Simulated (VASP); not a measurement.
# CoSi: structure and properties in VASP

How well does PBE + D3(BJ) + U reproduce what experiment finds for CoSi? The cell is relaxed first, and properties follow on it. The steps: full relaxation (PBE + D3(BJ) + U), second relaxation, density, ELF and potential (PBE + D3(BJ) + U), bands along the symmetry lines (PBE + D3(BJ) + U), total and projected DOS (PBE + D3(BJ) + U), field gradients at the nuclei (PBE + D3(BJ) + U) and total energy, forces and stress (PBE + D3(BJ) + U), changed input. The start is a cell from a database of measured crystal structures.

Method: PBE with D3(BJ), DFT+U (Co d 5 eV), spin-polarised from a ferromagnetic start; plane waves and PAW (Co, Si), in VASP 6.6.1.

Experimental background.

“Near coincidence of metal-insulator transition and quantum critical fluctuations: Electronic ground state and magnetic order in Fe1-xCoxSi” (2023, arxiv:2303.13999) reports for CoSi, cubic B20, by powder x-ray diffraction, Rietveld (ground Czochralski single crystal, 300 K): lattice constant a (cubic lattice parameter a) 4.4423 ± 0.0005 Å [room-temperature value].

The database entry behind the starting cell differs from later determinations by our own check (0.1 to 0.3 % short, probably kX units), so it need not match the best structure at ambient conditions.

### Step 1. Set-up

Before any relaxation, the start is as follows. The structure is cubic, space group P2_13 (No. 198). The conventional cell has a = 4.438 Å, b = 4.438 Å, c = 4.438 Å, α = 90.00°, β = 90.00°, γ = 90.00°. Nearest to Co lie 7 Si at 2.28 to 2.47 Å. Si has 7 Co at 2.28 to 2.47 Å nearest. Farther neighbours are not listed.

Coordinates:

```cif
data_structure
_symmetry_space_group_name_H-M 'P2_13'
_symmetry_Int_Tables_number 198
_cell_length_a 4.4380
_cell_length_b 4.4380
_cell_length_c 4.4380
_cell_angle_alpha 90.000
_cell_angle_beta 90.000
_cell_angle_gamma 90.000
_cell_volume 87.41
loop_
_atom_site_label
_atom_site_type_symbol
_atom_site_symmetry_multiplicity
_atom_site_Wyckoff_symbol
_atom_site_fract_x
_atom_site_fract_y
_atom_site_fract_z
_atom_site_occupancy
Co1 Co 4 a 0.14000 0.14000 0.14000 1
Si1 Si 4 a 0.84300 0.84300 0.84300 1
```

### Step 2. Full relaxation (PBE + D3(BJ) + U)

Properties are meant for the cell that this level of theory prefers, so cell and atoms are relaxed first (ISIF = 3) until forces and stress are small; EDIFFG sets the threshold. PBE, the usual starting point, adds the gradient of the density. A dispersion term adds the long-range attraction that semilocal functionals lack. D3 with Becke-Johnson damping keeps a finite attraction at short range. A Hubbard U penalises fractional filling of the localised shell, which semilocal functionals favour.

File INCAR:

```
SYSTEM = CoSi
PREC = Accurate
ENCUT = 400
EDIFF = 1E-06
NELM = 100
ISMEAR = 0
SIGMA = 0.05
LREAL = .FALSE.
ALGO = Normal
GGA = PE
IVDW = 12
NBANDS = 43
ISPIN = 2
MAGMOM = 2 2 2 2 0 0 0 0
LDAU = .TRUE.
LDAUTYPE = 2
LDAUL = 2 -1
LDAUU = 5 0
LDAUJ = 0 0
LDAUPRINT = 1
LASPH = .TRUE.
LMAXMIX = 4
LORBIT = 11
LWAVE = .FALSE.
LCHARG = .FALSE.
KPAR = 4
IBRION = 2
NSW = 60
ISIF = 3
EDIFFG = -0.01
```

File POSCAR:

```
CoSi
1.0
    4.4380000000      0.0000000000      0.0000000000
    0.0000000000      4.4380000000      0.0000000000
    0.0000000000      0.0000000000      4.4380000000
Co Si
4 4
Direct
    0.1400000000      0.1400000000      0.1400000000
    0.3600000000      0.8600000000      0.6400000000
    0.6400000000      0.3600000000      0.8600000000
    0.8600000000      0.6400000000      0.3600000000
    0.8430000000      0.8430000000      0.8430000000
    0.6570000000      0.1570000000      0.3430000000
    0.3430000000      0.6570000000      0.1570000000
    0.1570000000      0.3430000000      0.6570000000
```

File KPOINTS:

```
Automatic mesh
0
Gamma
5 5 5
0 0 0
```

The projector-augmented-wave data sets are Co and Si (PBE family, release 64).

The run is started by

```console
> mpirun -np 4 vasp_std
```

The program printed:

```text
[banner, memory and clock lines left out]
running    4 mpi-ranks, on    1 nodes
 distrk:  each k-point on    1 cores,    4 groups
 distr:  one band on    1 cores,    1 groups

 POSCAR found type information on POSCAR CoSi
 POSCAR found :  2 types and       8 ions
 LDA part: xc-table for (Slater+PW92), standard interpolation
 POSCAR, INCAR and KPOINTS ok, starting setup
 FFT: planning ... GRIDC
 FFT: planning ... GRID_SOFT
 FFT: planning ... GRID
 WAVECAR not read
 entering main loop
       N       E                     dE             d eps       ncg     rms          rms(c)
DAV:   1     0.329849603857E+03    0.32985E+03   -0.18043E+04  1892   0.115E+03
DAV:   2    -0.114932937236E+02   -0.34134E+03   -0.31790E+03  1892   0.283E+02
DAV:   3    -0.386883454935E+02   -0.27195E+02   -0.25717E+02  2114   0.968E+01
DAV:   4    -0.394077271234E+02   -0.71938E+00   -0.71505E+00  2205   0.152E+01
DAV:   5    -0.394298807121E+02   -0.22154E-01   -0.22144E-01  2343   0.240E+00    0.278E+01
DAV:   6    -0.433320296887E+02   -0.39021E+01   -0.40046E+01  2238   0.942E+01    0.213E+01
DAV:   7    -0.374233768729E+02    0.59087E+01   -0.19761E+01  2168   0.682E+01    0.781E+00
DAV:   8    -0.377087074951E+02   -0.28533E+00   -0.12385E+00  2714   0.917E+00    0.561E+00
DAV:   9    -0.378055691781E+02   -0.96862E-01   -0.19039E-01  2586   0.479E+00    0.239E+00
DAV:  10    -0.378705223269E+02   -0.64953E-01   -0.67888E-02  2815   0.284E+00    0.100E+00
DAV:  11    -0.379088082135E+02   -0.38286E-01   -0.35212E-02  2921   0.169E+00    0.462E-01
DAV:  12    -0.379220802720E+02   -0.13272E-01   -0.16177E-02  2625   0.107E+00    0.208E-01
DAV:  13    -0.379249733842E+02   -0.28931E-02   -0.55101E-03  2551   0.591E-01    0.896E-02
DAV:  14    -0.379255022048E+02   -0.52882E-03   -0.12486E-03  2382   0.285E-01    0.525E-02
DAV:  15    -0.379257125669E+02   -0.21036E-03   -0.28014E-04  2529   0.156E-01    0.309E-02
DAV:  16    -0.379258221515E+02   -0.10958E-03   -0.10562E-04  2557   0.926E-02    0.208E-02
DAV:  17    -0.379259003577E+02   -0.78206E-04   -0.55953E-05  2652   0.812E-02    0.171E-02
DAV:  18    -0.379259986090E+02   -0.98251E-04   -0.12311E-04  2863   0.194E-01    0.101E-02
DAV:  19    -0.379260136542E+02   -0.15045E-04   -0.71106E-05  2271   0.500E-02    0.526E-03
DAV:  20    -0.379260165851E+02   -0.29309E-05   -0.63093E-06  1972   0.287E-02    0.256E-03
DAV:  21    -0.379260172223E+02   -0.63721E-06   -0.45200E-06  1587   0.143E-02
   1 F= -.41842747E+02 E0= -.41841964E+02  d E =-.418427E+02  mag=     4.0001
 curvature:   0.00 expect dE= 0.000E+00 dE for cont linesearch  0.000E+00
 trial: gam= 0.00000 g(F)=  0.254E-02 g(S)=  0.133E+00 ort = 0.000E+00 (trialstep = 0.100E+01)
 search vector abs. value=  0.135E+00
 bond charge predicted
       N       E                     dE             d eps       ncg     rms          rms(c)
DAV:   1    -0.390855585474E+02   -0.11595E+01   -0.15143E+01  2081   0.457E+01    0.109E+01
DAV:   2    -0.390505226713E+02    0.35036E-01   -0.98898E+00  2165   0.516E+01    0.906E+00
DAV:   3    -0.377652286542E+02    0.12853E+01   -0.33590E+00  2150   0.310E+01    0.232E+00
DAV:   4    -0.377530101920E+02    0.12218E-01   -0.15537E-01  2158   0.208E+00    0.130E+00
DAV:   5    -0.377288812857E+02    0.24129E-01   -0.16923E-02  2828   0.182E+00    0.343E-01
DAV:   6    -0.377286921163E+02    0.18917E-03   -0.41441E-03  2510   0.466E-01    0.165E-01
DAV:   7    -0.377288810392E+02   -0.18892E-03   -0.48474E-04  2172   0.212E-01    0.666E-02
DAV:   8    -0.377289654780E+02   -0.84439E-04   -0.98574E-05  2489   0.853E-02    0.289E-02
DAV:   9    -0.377289815974E+02   -0.16119E-04   -0.29113E-05  2228   0.415E-02    0.154E-02
DAV:  10    -0.377289955537E+02   -0.13956E-04   -0.11778E-05  2349   0.432E-02    0.899E-03
DAV:  11    -0.377290040492E+02   -0.84955E-05   -0.92969E-06  2226   0.313E-02    0.572E-03
DAV:  12    -0.377290107466E+02   -0.66974E-05   -0.35343E-06  1896   0.312E-02    0.458E-03
DAV:  13    -0.377290136078E+02   -0.28611E-05   -0.75806E-06  1936   0.231E-02    0.245E-03
DAV:  14    -0.377290140980E+02   -0.49022E-06   -0.20191E-06  1384   0.121E-02
   2 F= -.41851108E+02 E0= -.41850335E+02  d E =-.836072E-02  mag=     4.0000
[...]
3 F= -.41880186E+02 E0= -.41879428E+02  d E =-.374391E-01  mag=     4.0000
[...]
4 F= -.41880960E+02 E0= -.41880203E+02  d E =-.773397E-03  mag=     4.0000
[...]
5 F= -.41881097E+02 E0= -.41880341E+02  d E =-.910281E-03  mag=     4.0000
 curvature:  -0.75 expect dE=-0.429E-04 dE for cont linesearch -0.135E-10
 trial: gam= 0.05393 g(F)=  0.474E-04 g(S)=  0.101E-04 ort = 0.150E-06 (trialstep = 0.102E+01)
 search vector abs. value=  0.612E-04
 bond charge predicted
       N       E                     dE             d eps       ncg     rms          rms(c)
DAV:   1    -0.378540906245E+02    0.16882E-02   -0.11365E-02  2139   0.584E-01    0.971E-02
DAV:   2    -0.378541210167E+02   -0.30392E-04   -0.97925E-04  2205   0.458E-01    0.809E-02
DAV:   3    -0.378540273872E+02    0.93629E-04   -0.28503E-04  2149   0.272E-01    0.233E-02
DAV:   4    -0.378540279684E+02   -0.58124E-06   -0.22160E-05  2194   0.271E-02    0.130E-02
DAV:   5    -0.378540273076E+02    0.66077E-06   -0.91170E-07  1060   0.172E-02
   6 F= -.41881132E+02 E0= -.41880376E+02  d E =-.354791E-04  mag=     4.0000
 trial-energy change:   -0.000035  1 .order   -0.000033   -0.000059   -0.000007
 step:   1.1631(harm=  1.1631)  dis= 0.00052  next Energy=   -41.881130 (dE=-0.335E-04)
 reached required accuracy - stopping structural energy minimisation
```

The job ended after 93 s (4 MPI ranks of Intel Xeon Platinum 8259CL at 2.50GHz (Skylake/Cascade Lake), shared host; peak memory 0.89 GiB; 6.1 min of CPU time).

Lines that name or quote the potential files are left out of all logs, and their timing lines are given in words.

(Continued in part 2 of 8.)

[Lines on the potential files, build, host, timing and source positions are cut from VASP's logs without a mark.]

[Logs are printed without paths, hosts, clocks, repeated set-up lines and the standing remarks that a program may print on its own settings, such as how far it seeks lower states.]

[Hosts, paths, dates, database ids (printed as entryN), source tags and the programs' standing remarks are cut or masked in the printed files.]

[A measured line is paired with the nearest computed mode of its activity, which favours agreement.]

[In band tables of VASP the shares of atoms and orbitals are scaled to a sum of 1 inside the atoms' spheres.]
